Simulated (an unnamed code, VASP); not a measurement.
# Cross-check of BP between VASP and the unnamed code, part 3 of 3

One calculation is typed for both programs; each brings its own data sets. How far apart do they land? The cell is taken from a series of runs on this material, whose earlier steps may have relaxed, scaled, displaced or heated it; both programs get it as it stands.

VASP 6.6.1 and the unnamed code.

So far: The starting structure; the unnamed code: zone-centre phonons, LDA; VASP: zone-centre phonons, LDA.

## Step 3: VASP: zone-centre phonons, LDA (continued)

Level of this step: LDA; plane waves and PAW (B, P) (VASP).

Numbers of over 12 decimals in the logs are rounded to 6 here.

OUTCAR, selected parts (step 3):

```text
ion  position               nearest neighbor table
   1  0.667  0.333  0.500-   4 1.94   4 1.94   4 1.94   3 1.96
   2  0.333  0.667  0.000-   3 1.94   3 1.94   3 1.94   4 1.96
   3  0.667  0.333  0.875-   2 1.94   2 1.94   2 1.94   1 1.96
   4  0.333  0.667  0.375-   1 1.94   1 1.94   1 1.94   2 1.96

  LATTYP: Found a hexagonal cell.
 ALAT       =     3.1572163021
 C/A-ratio  =     1.6592397330

 Subroutine GETGRP returns: Found 12 space group operations
 (whereof  6 operations were pure point group operations)

The static configuration has the point symmetry C_3v.
 The point group associated with its full space group is C_6v.

 Found     36 irreducible k-points:

   k-points           NKPTS =     36   k-points in BZ     NKDIM =     36   number of bands    NBANDS=     14

   dimension x,y,z NGX =    24 NGY =   24 NGZ =   40
   dimension x,y,z NGXF=    48 NGYF=   48 NGZF=   80

   ENCUT  =  500.0 eV  36.75 Ry    6.06 a.u.   5.76  5.76  9.55*2*pi/ulx,y,z

   NELECT =      16.0000    total number of electrons

 k-points in reciprocal lattice and weights: Automatic mesh
   0.00000000  0.00000000  0.00000000       0.003
   0.11111111 -0.00000000  0.00000000       0.019
   0.22222222 -0.00000000  0.00000000       0.019
   0.33333333 -0.00000000  0.00000000       0.019
   0.44444444 -0.00000000  0.00000000       0.019
   0.11111111  0.11111111  0.00000000       0.019
   0.22222222  0.11111111  0.00000000       0.037
   0.33333333  0.11111111  0.00000000       0.037
   0.44444444  0.11111111  0.00000000       0.019
[...]
0.33333333  0.22222222  0.50000000       0.037
   0.33333333  0.33333333  0.50000000       0.006

 average (electrostatic) potential at core
       1 -29.5370       2 -29.5370       3 -81.8939       4 -81.8939

  Total        0.0281132      0.0281132      0.0360410     -0.0000000      0.0000000      0.0000000
  in kB        0.9960193      0.9960193      1.2768935     -0.0000000      0.0000000      0.0000000
  external PRESSURE =       1.0896440 kB  Pullay stress =       0.0000000 kB

  energy-cutoff  :      500.00
  volume of cell :       45.22
[...]
3.157216302  0.000000000  0.000000000     0.316734713  0.182866872  0.000000000
    -1.578608151  2.734229523  0.000000000     0.000000000  0.365733744  0.000000000
     0.000000000  0.000000000  5.238578734     0.000000000  0.000000000  0.190891471

 POSITION                                       TOTAL-FORCE (eV/Angst)
 -----------------------------------------------------------------------------------
      1.57861      0.91141      2.62170        -0.000000      0.000000     -0.002309
     -0.00000      1.82282      0.00241         0.000000     -0.000000     -0.002309
      1.57861      0.91141      4.58135         0.000000      0.000000      0.002309
     -0.00000      1.82282      1.96206        -0.000000      0.000000      0.002309
 -----------------------------------------------------------------------------------
    total drift:                               -0.000000      0.000000      0.000034

 MACROSCOPIC STATIC DIELECTRIC TENSOR (including local field effects in DFT)
 ------------------------------------------------------
           9.162766    -0.000000     0.000000
          -0.000000     9.162766     0.000000
           0.000000     0.000000     9.401543
 ------------------------------------------------------

 PIEZOELECTRIC TENSOR (including local field effects)  for field in x, y, z        (C/m^2)
          XX          YY          ZZ          XY          YZ          ZX
  --------------------------------------------------------------------------------
  x     0.00000     0.00000     0.00000    -0.00000     0.00000    -0.09023
  y     0.00000    -0.00000     0.00000     0.00000    -0.09023     0.00000
  z    -0.04124    -0.04124    -0.01195     0.00000     0.00000     0.00000

 BORN EFFECTIVE CHARGES (including local field effects) (in |e|, cummulative output)
 ---------------------------------------------------------------------------------
 ion    1
    1    -0.64648     0.00000     0.00000
    2     0.00000    -0.64648     0.00000
    3    -0.00000    -0.00000    -0.65487
 ion    2
    1    -0.64648     0.00000     0.00000
    2     0.00000    -0.64648    -0.00000
    3     0.00000     0.00000    -0.65487
 ion    3
    1     0.64648    -0.00000     0.00000
    2    -0.00000     0.64648    -0.00000
    3    -0.00000     0.00000     0.65487
 ion    4
    1     0.64648    -0.00000     0.00000
    2    -0.00000     0.64648     0.00000
    3     0.00000    -0.00000     0.65487

 Eigenvectors and eigenvalues of the dynamical matrix
 ----------------------------------------------------

   1 f  =   24.520665 THz   154.067885 2PiTHz  817.921358 cm-1   101.409278 meV
             X         Y         Z           dx          dy          dz
      1.578608  0.911410  2.621696     0.266975   -0.547134   -0.000000
     -0.000000  1.822820  0.002407     0.266975   -0.547134   -0.000000
      1.578608  0.911410  4.581350    -0.157730    0.323249    0.000000
     -0.000000  1.822820  1.962060    -0.157730    0.323249    0.000000

   2 f  =   24.520665 THz   154.067885 2PiTHz  817.921358 cm-1   101.409278 meV
             X         Y         Z           dx          dy          dz
      1.578608  0.911410  2.621696     0.547134    0.266975   -0.000000
     -0.000000  1.822820  0.002407     0.547134    0.266975   -0.000000
      1.578608  0.911410  4.581350    -0.323249   -0.157730    0.000000
     -0.000000  1.822820  1.962060    -0.323249   -0.157730    0.000000

   3 f  =   24.185393 THz   151.961305 2PiTHz  806.737867 cm-1   100.022703 meV
             X         Y         Z           dx          dy          dz
      1.578608  0.911410  2.621696    -0.000000    0.000000   -0.608822
     -0.000000  1.822820  0.002407    -0.000000    0.000000   -0.608822
      1.578608  0.911410  4.581350     0.000000   -0.000000    0.359632
     -0.000000  1.822820  1.962060     0.000000   -0.000000    0.359632

   4 f  =   23.359616 THz   146.772799 2PiTHz  779.192931 cm-1    96.607567 meV
             X         Y         Z           dx          dy          dz
      1.578608  0.911410  2.621696    -0.270718    0.554800   -0.000000
     -0.000000  1.822820  0.002407     0.270718   -0.554800    0.000000
      1.578608  0.911410  4.581350    -0.151220    0.309905    0.000000
     -0.000000  1.822820  1.962060     0.151220   -0.309905    0.000000

   5 f  =   23.359616 THz   146.772799 2PiTHz  779.192931 cm-1    96.607567 meV
             X         Y         Z           dx          dy          dz
      1.578608  0.911410  2.621696     0.554800    0.270718    0.000000
     -0.000000  1.822820  0.002407    -0.554800   -0.270718   -0.000000
      1.578608  0.911410  4.581350     0.309905    0.151220   -0.000000
     -0.000000  1.822820  1.962060    -0.309905   -0.151220   -0.000000

   6 f  =   23.222962 THz   145.914173 2PiTHz  774.634626 cm-1    96.042410 meV
             X         Y         Z           dx          dy          dz
      1.578608  0.911410  2.621696    -0.000000    0.000000    0.706960
     -0.000000  1.822820  0.002407     0.000000   -0.000000   -0.706960
      1.578608  0.911410  4.581350    -0.000000    0.000000    0.014424
     -0.000000  1.822820  1.962060     0.000000   -0.000000   -0.014424

   7 f  =   15.626916 THz    98.186812 2PiTHz  521.257825 cm-1    64.627704 meV
             X         Y         Z           dx          dy          dz
      1.578608  0.911410  2.621696    -0.000000   -0.000000   -0.014424
     -0.000000  1.822820  0.002407     0.000000    0.000000    0.014424
      1.578608  0.911410  4.581350     0.000000    0.000000    0.706960
     -0.000000  1.822820  1.962060    -0.000000   -0.000000   -0.706960

   8 f  =    6.388847 THz    40.142312 2PiTHz  213.109010 cm-1    26.422138 meV
             X         Y         Z           dx          dy          dz
      1.578608  0.911410  2.621696    -0.151224    0.309903   -0.000000
     -0.000000  1.822820  0.002407     0.151224   -0.309903   -0.000000
      1.578608  0.911410  4.581350     0.270726   -0.554796   -0.000000
     -0.000000  1.822820  1.962060    -0.270726    0.554796   -0.000000

   9 f  =    6.388847 THz    40.142312 2PiTHz  213.109010 cm-1    26.422138 meV
             X         Y         Z           dx          dy          dz
      1.578608  0.911410  2.621696     0.309903    0.151224   -0.000000
     -0.000000  1.822820  0.002407    -0.309903   -0.151224   -0.000000
      1.578608  0.911410  4.581350    -0.554796   -0.270726   -0.000000
     -0.000000  1.822820  1.962060     0.554796    0.270726   -0.000000

  10 f/i=    0.000222 THz     0.001393 2PiTHz    0.007397 cm-1     0.000917 meV
             X         Y         Z           dx          dy          dz
      1.578608  0.911410  2.621696    -0.197111    0.300859   -0.000000
     -0.000000  1.822820  0.002407    -0.197111    0.300859   -0.000000
      1.578608  0.911410  4.581350    -0.333632    0.509236   -0.000000
     -0.000000  1.822820  1.962060    -0.333632    0.509236   -0.000000

  11 f/i=    0.000222 THz     0.001393 2PiTHz    0.007397 cm-1     0.000917 meV
             X         Y         Z           dx          dy          dz
      1.578608  0.911410  2.621696     0.300859    0.197111   -0.000000
     -0.000000  1.822820  0.002407     0.300859    0.197111   -0.000000
      1.578608  0.911410  4.581350     0.509236    0.333632   -0.000000
     -0.000000  1.822820  1.962060     0.509236    0.333632   -0.000000

  12 f/i=    0.001610 THz     0.010114 2PiTHz    0.053696 cm-1     0.006657 meV
             X         Y         Z           dx          dy          dz
      1.578608  0.911410  2.621696     0.000000    0.000000    0.359632
     -0.000000  1.822820  0.002407     0.000000    0.000000    0.359632
      1.578608  0.911410  4.581350     0.000000    0.000000    0.608822
     -0.000000  1.822820  1.962060     0.000000    0.000000    0.608822

 MACROSCOPIC STATIC DIELECTRIC TENSOR IONIC CONTRIBUTION
 ------------------------------------------------------
           0.169645    -0.000000     0.000000
          -0.000000     0.169645    -0.000000
           0.000000    -0.000000     0.178952
 ------------------------------------------------------

 ELASTIC MODULI CONTR FROM IONIC RELAXATION (kBar)
 Direction    XX          YY          ZZ          XY          YZ          ZX
 --------------------------------------------------------------------------------
 XX        -269.8348     98.2541    140.7319      0.0000      0.0000      0.0000
 YY          98.2541   -269.8348    140.7319      0.0000     -0.0000     -0.0000
 ZZ         140.7319    140.7319   -230.8589     -0.0000     -0.0000      0.0000
 XY           0.0000      0.0000     -0.0000   -184.0444      0.0000     -0.0000
 YZ           0.0000     -0.0000     -0.0000      0.0000   -128.8187      0.0000
 ZX           0.0000     -0.0000      0.0000     -0.0000      0.0000   -136.4486
 --------------------------------------------------------------------------------

 PIEZOELECTRIC TENSOR IONIC CONTR  for field in x, y, z        (C/m^2)
          XX          YY          ZZ          XY          YZ          ZX
  --------------------------------------------------------------------------------
  x    -0.00000     0.00000    -0.00000     0.00000    -0.00000     0.14316
  y    -0.00000    -0.00000     0.00000    -0.00000     0.13910    -0.00000
  z     0.11659     0.11659    -0.19126    -0.00000    -0.00000     0.00000
```

Energies printed during the response cycles are not total energies of the cell.

## Step 4: Comparison

Known differences besides the potentials themselves: the two LDA forms differ slightly; fixed occupations in the unnamed code, narrow Gaussian smearing in VASP; VASP's response is taken on the typed mesh, the unnamed code refines its own for the field response alone; the cutoff is 420 eV in the unnamed code and 500 eV in VASP; VASP's log shows a relativistic correction to its local exchange, the unnamed code's none. Total energies have different zeros and are not compared.

The two programs side by side:

| quantity | unnamed code | VASP | difference |
| --- | --- | --- | --- |
| ε∞ xx | 8.98 | 9.16 | -2.03 % |
| ε∞ yy | 8.98 | 9.16 | -2.03 % |
| ε∞ zz | 9.46 | 9.40 | +0.67 % |
| Born charge of B1 (mean of the diagonal) (e) | -0.67 | -0.65 | -0.02 |
| Born charge of P3 (mean of the diagonal) (e) | 0.67 | 0.65 | +0.02 |
| optical mode 1 to 2 (cm⁻¹) | 213.0 | 213.1 | -0.05 % |
| optical mode 3 (cm⁻¹) | 520.0 | 521.3 | -0.23 % |
| optical mode 4 (cm⁻¹) | 775.8 | 774.6 | +0.16 % |
| optical mode 5 to 6 (cm⁻¹) | 781.0 | 779.2 | +0.23 % |
| optical mode 7 (cm⁻¹) | 808.4 | 806.7 | +0.21 % |
| optical mode 8 to 9 (cm⁻¹) | 818.5 | 817.9 | +0.07 % |

Modes are paired by rising frequency, not by their patterns, so a pair may set unlike modes beside each other; they are those without the splitting of longitudinal modes.

## Step 5: Outcome

```
r.m.s. difference of the optical zone-centre modes, each program's sorted by frequency (zone-centre phonons, LDA) : 1.2 cm⁻¹
difference in ε∞ xx (zone-centre phonons, LDA)                                                                    : -2.0 %
```

What this shows: The r.m.s. difference of the optical zone-centre modes, each program's sorted by frequency is 1.2 cm⁻¹ (zone-centre phonons, LDA). Among the rows given in per cent, the largest difference of the zone-centre phonons, LDA pair is in ε∞ xx, -2.0 %. How closely two codes agree says nothing of how well the functional describes the real material.

Run times and hardware (LDA, BP, 4 atoms, k-mesh 9×9×4), on shared hosts:

| program | run | cutoff | hardware | wall time |
| --- | --- | --- | --- | --- |
| VASP | DFPT phonons and dielectric response | 500 eV | 2 MPI ranks of Intel Xeon Platinum 8488C (Sapphire Rapids) | not given |
| unnamed code | DFPT phonons | 420 eV | 4 threads of Arm Neoverse V2 | 20 s |

[Lines on the potential files, build, host, timing and source positions are cut from VASP's logs without a mark.]

[Logs are printed without paths, hosts, clocks, repeated set-up lines and the standing remarks that a program may print on its own settings, such as how far it seeks lower states.]

[Hosts, paths, dates, database ids (printed as entryN), source tags and the programs' standing remarks are cut or masked in the printed files.]

[VASP runs that did not converge can be left out without a line of their own.]
